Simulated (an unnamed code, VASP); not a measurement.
## MgTe in two plane-wave programs

Aim: how closely do two programs agree when they are given the same cell, functional and k mesh? The cell is taken from a series of runs on this material, whose earlier steps may have relaxed, scaled, displaced or heated it; both programs get it as it stands.

Main program and level: unnamed code; plane waves, with VASP 6.6.1 beside it; BLYP.

## Step 1: The structure

Symmetry: Fm-3m, No. 225, cubic system. Conventional cell: a = 5.846 Å, b = 5.846 Å, c = 5.846 Å, α = 90.00°, β = 90.00°, γ = 90.00°. Nearest to Mg lie 6 Te at 2.92 Å. Nearest to Te lie 6 Mg at 2.92 Å. Farther neighbours and most contacts between anions are not listed.

Structure file:

```
Mg Te
1.0
     0.00000    2.92291    2.92291
     2.92291    0.00000    2.92291
     2.92291    2.92291    0.00000
Mg Te
1 1
Direct
  0.00000 0.00000 0.00000
  0.50000 0.50000 0.50000
```

## Step 2: VASP: single point, BLYP

A single point takes one fixed geometry, so differences don't come from the geometry; what else differs is listed under the comparison.

Lines of VASP's logs that name or quote its potential files are left out.

Contents of INCAR:

```
PREC = Accurate ; ENCUT = 520
EDIFF = 1E-6 ; ISMEAR = 0
SIGMA = 0.01 ; LREAL = F
LASPH = T ; NELM = 100
ALGO = Normal ; ISIF = 2
LWAVE = F ; LCHARG = F
GGA = B5 ; ALDAX = 1.0
AGGAX = 1.0 ; AGGAC = 1.0
ALDAC = 0.0 ; NBANDS = 11
```

Contents of POSCAR:

```
MgTe
1.0
    0.0000000000      2.9229072283      2.9229072283
    2.9229072283      0.0000000000      2.9229072283
    2.9229072283      2.9229072283      0.0000000000
Mg Te
1 1
Direct
    0.0000000000      0.0000000000      0.0000000000
    0.5000000000      0.5000000000      0.5000000000
```

Contents of KPOINTS:

```
regular mesh
0
Gamma
  10 10 10
```

PAW data sets: Mg and Te (PBE family, release 64).

Run with:

```
> mpirun -np 1 vasp_std > vasp.out
```

Numbers of over 12 decimals in the logs are rounded to 6 here.

The log of the run:

```text
[banner, memory and clock lines left out]
POSCAR found type information on POSCAR MgTe
 POSCAR found :  2 types and       2 ions
|                                                                             |
|                                                                             |
|     You enforced a specific xc type in the INCAR file but a different       |
|     [... a line on the potential file left out ...]
|     I HOPE YOU KNOW WHAT YOU ARE DOING!                                     |
|                                                                             |

 LDA part: xc-table for (Slater(with rela. corr.)+VWN5), standard interpolation
 POSCAR, INCAR and KPOINTS ok, starting setup
 FFT: planning ... GRIDC
 FFT: planning ... GRID_SOFT
 FFT: planning ... GRID
 WAVECAR not read
 entering main loop
N       E                     dE             d eps       ncg     rms          rms(c)
DAV:   1     0.234614892396E+02    0.23461E+02   -0.32877E+03  1042   0.573E+02
DAV:   2    -0.384793962747E+01   -0.27309E+02   -0.26178E+02  1263   0.850E+01
DAV:   3    -0.519150880231E+01   -0.13436E+01   -0.13414E+01  1312   0.202E+01
DAV:   4    -0.520431866163E+01   -0.12810E-01   -0.12809E-01  1212   0.238E+00
DAV:   5    -0.520455786607E+01   -0.23920E-03   -0.23920E-03  1239   0.313E-01    0.345E+00
DAV:   6    -0.501056948530E+01    0.19399E+00   -0.32847E-01  1126   0.216E+00    0.231E+00
DAV:   7    -0.498198079575E+01    0.28589E-01   -0.22408E-01  1188   0.192E+00    0.106E+00
DAV:   8    -0.498426489052E+01   -0.22841E-02   -0.10307E-02  1124   0.571E-01    0.199E-01
DAV:   9    -0.498428019839E+01   -0.15308E-04   -0.29372E-04  1186   0.989E-02    0.119E-01
DAV:  10    -0.498432642727E+01   -0.46229E-04   -0.86516E-05  1144   0.659E-02    0.560E-02
DAV:  11    -0.498432533287E+01    0.10944E-05   -0.12474E-05  1268   0.144E-02    0.163E-02
DAV:  12    -0.498432506056E+01    0.27231E-06   -0.37180E-07   622   0.407E-03
   1 F= -.49843251E+01 E0= -.49843251E+01  d E =-.135758E-57
```

From OUTCAR (step 2):

```text
 ion  position               nearest neighbor table
   1  0.000  0.000  0.000-   2 2.92   2 2.92   2 2.92   2 2.92   2 2.92   2 2.92
   2  0.500  0.500  0.500-   1 2.92   1 2.92   1 2.92   1 2.92   1 2.92   1 2.92

----------------------------------------------------------------------------------------

  volume of cell :      49.9431

  direct lattice vectors                    reciprocal lattice vectors
     0.000000000  2.922907228  2.922907228    -0.171062562  0.171062562  0.171062562
     2.922907228  0.000000000  2.922907228     0.171062562 -0.171062562  0.171062562
     2.922907228  2.922907228  0.000000000     0.171062562  0.171062562 -0.171062562

 Following reciprocal coordinates:
            Coordinates               Weight
  0.000000  0.000000  0.000000      1.000000
  0.100000  0.000000  0.000000      8.000000
  0.200000  0.000000  0.000000      8.000000
  0.300000  0.000000  0.000000      8.000000
  0.400000  0.000000  0.000000      8.000000
  0.500000  0.000000  0.000000      4.000000
  0.100000  0.100000  0.000000      6.000000
  0.200000  0.100000  0.000000     24.000000
  0.300000  0.100000  0.000000     24.000000
  0.400000  0.100000  0.000000     24.000000
  0.500000  0.100000  0.000000     24.000000
 -0.400000  0.100000  0.000000     24.000000
 -0.300000  0.100000  0.000000     24.000000
 -0.200000  0.100000  0.000000     24.000000
 -0.100000  0.100000  0.000000     12.000000
  0.200000  0.200000  0.000000      6.000000
  0.300000  0.200000  0.000000     24.000000
  0.400000  0.200000  0.000000     24.000000
  0.500000  0.200000  0.000000     24.000000
 -0.400000  0.200000  0.000000     24.000000
 -0.300000  0.200000  0.000000     24.000000
 -0.200000  0.200000  0.000000     12.000000
  0.300000  0.300000  0.000000      6.000000
  0.400000  0.300000  0.000000     24.000000
 [... further k-points ...]
   k-points           NKPTS =     47   k-points in BZ     NKDIM =     47   number of bands    NBANDS=     11
   number of dos      NEDOS =    301   number of ions     NIONS =      2
   total plane-waves  NPLWV =  32768
[...]
k-point     8 :       0.2000    0.1000    0.0000
  band No.  band energies     occupation
      1      -5.8535      2.00000
      2       3.5847      2.00000
      3       4.9767      2.00000
      4       5.1132      2.00000
      5       9.6115      0.00000
      6      10.8726      0.00000
      7      10.9806      0.00000
      8      12.2947      0.00000
      9      12.8512      0.00000
     10      13.6607      0.00000
     11      14.2483      0.00000

 k-point     9 :       0.3000    0.1000    0.0000
  band No.  band energies     occupation
      1      -5.5240      2.00000
      2       2.2725      2.00000
      3       4.7889      2.00000
      4       4.9198      2.00000
      5       9.4607      0.00000
      6      10.3475      0.00000
      7      11.5919      0.00000
      8      11.7609      0.00000
      9      13.3688      0.00000
     10      14.4814      0.00000
     11      14.5833      0.00000

 k-point    10 :       0.4000    0.1000    0.0000
  band No.  band energies     occupation
      1      -5.1533      2.00000
      2       1.1960      2.00000
      3       4.6596      2.00000
      4       4.7095      2.00000
      5       9.2163      0.00000
      6      10.0309      0.00000
      7      10.9214      0.00000
      8      12.8654      0.00000
      9      13.2825      0.00000
     10      15.9157      0.00000
     11      16.0048      0.00000

 [... further k-points ...]

------------------------ aborting loop because EDIFF is reached ----------------------------------------

  FORCE on cell =-STRESS in cart. coord.  units (eV):
  Direction    XX          YY          ZZ          XY          YZ          ZX
  --------------------------------------------------------------------------------------
  augment   -26.38637   -26.38637   -26.38637    -0.00001    -0.00001    -0.00001
  -------------------------------------------------------------------------------------
  Total        1.9102165      1.9102165      1.9102165     -0.0000000      0.0000000     -0.0000000
  in kB       61.2799042     61.2799042     61.2799042     -0.0000000      0.0000000     -0.0000000
  external PRESSURE =      61.2799042 kB  Pullay stress =       0.0000000 kB

 VOLUME and BASIS-vectors are now :
 -----------------------------------------------------------------------------
  energy-cutoff  :      520.00
  volume of cell :       49.94
      direct lattice vectors                 reciprocal lattice vectors
     0.000000000  2.922907228  2.922907228    -0.171062562  0.171062562  0.171062562
     2.922907228  0.000000000  2.922907228     0.171062562 -0.171062562  0.171062562
     2.922907228  2.922907228  0.000000000     0.171062562  0.171062562 -0.171062562

 POSITION                                       TOTAL-FORCE (eV/Angst)
 -----------------------------------------------------------------------------------
      0.00000      0.00000      0.00000         0.000000     -0.000000     -0.000000
      2.92291      2.92291      2.92291        -0.000000      0.000000      0.000000
 -----------------------------------------------------------------------------------
    total drift:                               -0.000000     -0.000000      0.000000

  FREE ENERGIE OF THE ION-ELECTRON SYSTEM (eV)
  ---------------------------------------------------
  free  energy   TOTEN  =        -4.9843250606 eV

  energy  without entropy=       -4.9843250606  energy(sigma->0) =       -4.98432506

[... 14 further parts left out ...]
```

The run ends at a pressure of 6.13 GPa.

## Step 3: unnamed code: single point, BLYP

The unnamed code runs on its default PAW (the set named soft_2) files.

The same cell, functional (in two slightly different forms), mesh and smearing now go to the unnamed code, which takes its cutoff from its data sets.

Contents of input.yaml:

```yaml
crystal:
  lattice:
    - [0.0, 2.9229072283, 2.9229072283]
    - [2.9229072283, 0.0, 2.9229072283]
    - [2.9229072283, 2.9229072283, 0.0]
  atoms:
    - { symbol: Mg, position: [0.0, 0.0, 0.0] }
    - { symbol: Te, position: [0.5, 0.5, 0.5] }
kpoints:
  mp_grid: { grid: [10, 10, 10] }
hamiltonian:
  xc: blyp
scf:
  occupations: { method: gaussian, width: 0.01 }
  n_extra_bands: 8
output:
  eigenvalues: true
  eigenstates:
    kpoints:
      - [0.0, -0.5, -0.5]
      - [0.0, -0.496278439, -0.496278439]
      - [0.003721561, -0.5, -0.496278439]
      - [0.003721561, -0.496278439, -0.5]
      - [0.002631541, -0.497368459, -0.494736918]
      - [-0.002631541, -0.497368459, -0.5]
      - [0.002631541, -0.494736918, -0.497368459]
      - [-0.002631541, -0.5, -0.497368459]
      - [0.005263082, -0.497368459, -0.497368459]
      - [0.0, -0.502631541, -0.497368459]
      - [0.004297289, -0.495702711, -0.495702711]
      - [0.0, -0.5, -0.495702711]
      - [0.0, -0.495702711, -0.5]
      - [0.004297289, -0.5, -0.5]
      - [0.0, -0.503721561, -0.503721561]
      - [-0.003721561, -0.5, -0.503721561]
      - [-0.003721561, -0.503721561, -0.5]
      - [-0.002631541, -0.502631541, -0.505263082]
      - [0.002631541, -0.502631541, -0.5]
      - [-0.002631541, -0.505263082, -0.502631541]
      - [0.002631541, -0.5, -0.502631541]
      - [-0.005263082, -0.502631541, -0.502631541]
      - [0.0, -0.497368459, -0.502631541]
      - [-0.004297289, -0.504297289, -0.504297289]
      - [0.0, -0.5, -0.504297289]
      - [0.0, -0.504297289, -0.5]
      - [-0.004297289, -0.5, -0.5]
      - [0.0, -0.486044146, -0.486044146]
      - [0.013955854, -0.5, -0.486044146]
      - [0.013955854, -0.486044146, -0.5]
      - [0.009868279, -0.490131721, -0.480263442]
      - [-0.009868279, -0.490131721, -0.5]
      - [0.009868279, -0.480263442, -0.490131721]
      - [-0.009868279, -0.5, -0.490131721]
      - [0.019736558, -0.490131721, -0.490131721]
      - [0.0, -0.509868279, -0.490131721]
      - [0.016114832, -0.483885168, -0.483885168]
      - [0.0, -0.5, -0.483885168]
      - [0.0, -0.483885168, -0.5]
      - [0.016114832, -0.5, -0.5]
      - [0.0, -0.513955854, -0.513955854]
      - [-0.013955854, -0.5, -0.513955854]
      - [-0.013955854, -0.513955854, -0.5]
      - [-0.009868279, -0.509868279, -0.519736558]
      - [0.009868279, -0.509868279, -0.5]
      - [-0.009868279, -0.519736558, -0.509868279]
      - [0.009868279, -0.5, -0.509868279]
      - [-0.019736558, -0.509868279, -0.509868279]
      - [0.0, -0.490131721, -0.509868279]
      - [-0.016114832, -0.516114832, -0.516114832]
      - [0.0, -0.5, -0.516114832]
      - [0.0, -0.516114832, -0.5]
      - [-0.016114832, -0.5, -0.5]
      - [0.0, 0.061133015, -0.061133015]
      - [0.0, 0.064854576, -0.057411454]
      - [0.003721561, 0.061133015, -0.057411454]
      - [0.003721561, 0.064854576, -0.061133015]
      - [0.002631541, 0.063764556, -0.055869933]
      - [-0.002631541, 0.063764556, -0.061133015]
      - [0.002631541, 0.066396097, -0.058501474]
      - [-0.002631541, 0.061133015, -0.058501474]
      - [0.005263082, 0.063764556, -0.058501474]
      - [0.0, 0.058501474, -0.058501474]
      - [0.004297289, 0.065430303, -0.056835726]
      - [0.0, 0.061133015, -0.056835726]
      - [0.0, 0.065430303, -0.061133015]
      - [0.004297289, 0.061133015, -0.061133015]
      - [0.0, 0.057411454, -0.064854576]
      - [-0.003721561, 0.061133015, -0.064854576]
      - [-0.003721561, 0.057411454, -0.061133015]
      - [-0.002631541, 0.058501474, -0.066396097]
      - [0.002631541, 0.058501474, -0.061133015]
      - [-0.002631541, 0.055869933, -0.063764556]
      - [0.002631541, 0.061133015, -0.063764556]
      - [-0.005263082, 0.058501474, -0.063764556]
      - [0.0, 0.063764556, -0.063764556]
      - [-0.004297289, 0.056835726, -0.065430303]
      - [0.0, 0.061133015, -0.065430303]
      - [0.0, 0.056835726, -0.061133015]
      - [-0.004297289, 0.061133015, -0.061133015]
      - [0.0, 0.075088869, -0.047177161]
      - [0.013955854, 0.061133015, -0.047177161]
      - [0.013955854, 0.075088869, -0.061133015]
      - [0.009868279, 0.071001294, -0.041396457]
      - [-0.009868279, 0.071001294, -0.061133015]
      - [0.009868279, 0.080869573, -0.051264736]
      - [-0.009868279, 0.061133015, -0.051264736]
      - [0.019736558, 0.071001294, -0.051264736]
      - [0.0, 0.051264736, -0.051264736]
      - [0.016114832, 0.077247847, -0.045018183]
      - [0.0, 0.061133015, -0.045018183]
      - [0.0, 0.077247847, -0.061133015]
      - [0.016114832, 0.061133015, -0.061133015]
      - [0.0, 0.047177161, -0.075088869]
      - [-0.013955854, 0.061133015, -0.075088869]
      - [-0.013955854, 0.047177161, -0.061133015]
      - [-0.009868279, 0.051264736, -0.080869573]
      - [0.009868279, 0.051264736, -0.061133015]
      - [-0.009868279, 0.041396457, -0.071001294]
      - [0.009868279, 0.061133015, -0.071001294]
      - [-0.019736558, 0.051264736, -0.071001294]
      - [0.0, 0.071001294, -0.071001294]
      - [-0.016114832, 0.045018183, -0.077247847]
      - [0.0, 0.061133015, -0.077247847]
      - [0.0, 0.045018183, -0.061133015]
      - [-0.016114832, 0.061133015, -0.061133015]
checkpoint:
  read: start.run
  write: ck
  compress: false
  write_wavefunctions: false
  write_every: 100000
```

Run with:

```
> dft run input.yaml --threads 2 --pin off --max-ram 5120MiB --backend cpu --events-out ev --progress --plain --runs-dir out
```

The log of the run:

```text
scf.n_extra_bands = 8 over 13 filled bands (N_el = 26.0): the run solves 21 bands
Engine: dft, x86_64-unknown-linux-gnu
Pseudopotentials: kind: paw
Pseudopotential: Mg, paw, valence charge 10, recommended cutoff 420 eV (normal), Mg.paw
Pseudopotential: Te, paw, valence charge 16, recommended cutoff 420 eV (normal), Te.paw
Functional definition: BLYP
  parameter beta = 0.0042
  parameter a = 0.04918
  parameter b = 0.132
  parameter c = 0.2533
  parameter d = 0.349
  exchange = b88_x(beta = beta)
  correlation = lyp_c(a = a, b = b, c = c, d = d)
Crystal: 2 atoms, lattice volume = 49.943 Å³
Basis set: ecut = 420 eV, 941 PW (Γ), exchange–correlation on 60×60×60 points (8 copies of the dense FFT grid, shifted against one another)
Bands: 21, of which v1, the nominal top of the filled ones, is band 13 counted from 1 (12 counted from 0)
Symmetry: 48 space group operations
Space group: Fm-3m (ITA 225), of the structure as read, at distance tolerance 3.7e-5 Å
k-points: 47 of 1000
Non-local potential: Mg, projectors of the file, l = 0: 3, l = 1: 2, l = 2: 1
Non-local potential: Te, projectors of the file, l = 0: 2, l = 1: 2, l = 2: 2, l = 3: 2
PAW form: soft (Blöchl's): semilocal exchange-correlation on the pseudo side does not see the compensation charge
PAW frozen core: Mg, regenerated for the run's functional, and the local potential with it (the file was generated under x = pbe(κ = 0.804, μ = 0.219515), c = pbe(β = 0.066725))
PAW frozen core: Te, regenerated for the run's functional, and the local potential with it (the file was generated under x = pbe(κ = 0.804, μ = 0.219515), c = pbe(β = 0.066725))
PAW one-centre angular grid: Mg, 110 points (default); XC on 64 Gauss nodes
PAW one-centre angular grid: Te, 590 points (default); XC on 64 Gauss nodes
Initial density: read from a saved state, or passed on in memory by an earlier SCF of this step, an earlier step, the calling program or the single point that the run made first
Stability of the state it starts from, as read at its close in the unpolarized treatment: not read negative (Ritz values of 1 − χ₀K, real part plus size of imaginary part, from 1.1 to 1.8, by its mixing steps under the symmetry group of the SCF that read it)
Initial wavefunctions: pseudopotential atomic-orbital guess
Functional: x = b88, c = lyp
iter 1 solved again at ethr=7.05e-7 eV; its pass at ethr=3.10e-3 eV (dr2=1.83e-4 eV) is discarded
SCF iter   1: F=—  HF=-8925.639648 eV  |F-HF|=—  |Δ(HF+E_count)|=         —  Δρ=4.93e-6  dr2=7.40e-9  ethr=7.05e-7  ⟨swp⟩=3.0  Hψ=7749  notcnv=0
eigensolver tolerance schedule: the retry pair's looser diagonalisation over-reported the residual by 24741.75 of it (diagonalisation noise at an unbounded share of the residual, at the tolerance the schedule requests for it); recorded, not acted on — ethr = c·dr2/N_el stays at c = 1.0e-1
preconditioner: auto → none  [insulator: Δε(μ)=0.557 eV  Ē_g=12.592 eV  σ=0.010 eV  W_gap=1.00  n_scr=14 (ndim 8)  ℏωp=14.9 eV  f_vac=0.000  D(μ)=0.00/eV (n_scr^D=0)  ε∞_Penn≈2.4]
SCF iter   2: F=—  HF=-8925.639648 eV  |F-HF|=—  |Δ(HF+E_count)|=   3.42e-7  Δρ=2.65e-6  dr2=2.35e-9  ethr=2.85e-11  ⟨swp⟩=5.9  Hψ=3897  notcnv=0
SCF iter   3: F=-8925.639648 eV  HF=-8925.639648 eV  |F-HF|=1.90e-9  |Δ(HF+E_count)|=   6.34e-9  Δρ=1.21e-6  dr2=4.86e-10  ethr=9.05e-12  ⟨swp⟩=1.0  Hψ=2581  notcnv=0
SCF 1 converged in 3 iterations: F = -8925.639648 eV  dr2 = 4.86e-10
  greatest PAW one-centre occupation: 1.000 electrons in one spin orbital (limit 2), on the Mg atom at site 0 (counted from 0), in its partial waves of l = 0
NSCF: frozen V_eff on 106 k-points
SCF converged after 3 iterations
Free energy (F): -8925.639648 eV
Harris-Foulkes:  -8925.639648 eV  (|F-HF|=1.90e-9)
Internal energy: -8925.639648 eV  (E = F + TS)
E sigma→0 (E₀):  -8925.639648 eV
Fermi energy:    9.013241 eV
--- Per-component energies (eV) ---
  E_band       = -575.796534
  E_kinetic    = 260.112197
  E_local      = -2722.190277  (includes V_loc(G=0)·N_el)
  E_nonlocal   = -219.831707
  E_hartree    = 1327.185039
  E_xc         = -152.224749
  E_vxc        = -140.010514  (∫ρ·V_xc dr)
  E_paw        = -4978.916975  (= ΣΔE_a)
  E_vpaw       = -408.245866  (= ΣTr[D̂ρ^β])
  E_aug_tail   = -0.000202  (compensation charges beyond the density's cutoff)
  E_ewald      = -2439.747618
  E_core_change = -0.025356  (= ΣΔE_core)
  E_smearing   = -0.000000  (= −TS)
  E_closure    = 0.000000  (closes the sum)
  Σ components = -8925.639648   (vs F -8925.639648, Δ=0.00e0)
--- Band table (eV; the first three rows and the last of 47) ---
  k-point 0: bands = [... 9 lower, -2.9456, 8.7348, 8.7348, 8.7348, 11.3825, 14.9814, 14.9814, 14.9814, ... 4 higher]
  k-point 1: bands = [... 9 lower, -2.8573, 7.8837, 8.6716, 8.6716, 12.0267, 14.8593, 15.1377, 15.1377, ... 4 higher]
  k-point 2: bands = [... 9 lower, -2.6063, 6.4382, 8.5198, 8.5198, 12.5567, 14.7073, 14.7073, 15.2609, ... 4 higher]
  k-point 46: bands = [... 9 lower, -1.3297, 5.1171, 5.7724, 5.9797, 11.7073, 14.4295, 14.8169, 16.6458, ... 4 higher]
```

Wall time 2.2 s (2 threads of Intel Xeon Platinum 8375C at 2.90GHz (Ice Lake), shared host); peak memory 0.4 GiB.

In the SCF lines HF is the Harris–Foulkes energy and dr2 the Hartree energy of the density residual, in eV; the loop may stop once dr2 is under the threshold and the program's other checks hold. Hψ counts applications of the Hamiltonian.

## Step 4: Differences

Known differences besides the potentials themselves: the data sets hold 26 valence electrons in the unnamed code (on its default PAW (the set named soft_2) files) and 8 in VASP; the cutoff is 420 eV in the unnamed code and 520 eV in VASP; the unnamed code makes its cores anew for this functional, VASP keeps those of its PBE data sets; VASP's log shows a relativistic correction to its local exchange, the unnamed code's none. Total energies have different zeros and are not compared.

The two programs side by side:

| quantity | unnamed code | VASP | difference |
| --- | --- | --- | --- |
| gap on the k mesh (eV) | 0.557 | 0.531 | +0.026 |

A gap on the mesh is an upper bound, since the band edges may lie between its points.

## Step 5: What came out

```yaml
difference_in_gap_on_the_k_mesh_single_point_blyp: 0.026 eV
```

**Reading.** The difference in gap on the k mesh is 0.026 eV (single point, BLYP), within the 0.08 eV picked in this series as the mark of a large difference. The data sets hold unlike numbers of valence electrons (26 in the unnamed code and 8 in VASP), so part of the differences may come from the potentials. Such differences can come from data sets, numerical settings and the points named under the comparisons, not from the functional's error against experiment.

[Lines on the potential files, build, host, timing and source positions are cut from VASP's logs without a mark.]

[Logs are printed without paths, hosts, clocks, repeated set-up lines and the standing remarks that a program may print on its own settings, such as how far it seeks lower states.]

[Hosts, paths, dates, database ids (printed as entryN), source tags and the programs' standing remarks are cut or masked in the printed files.]

[VASP runs that did not converge can be left out without a line of their own.]
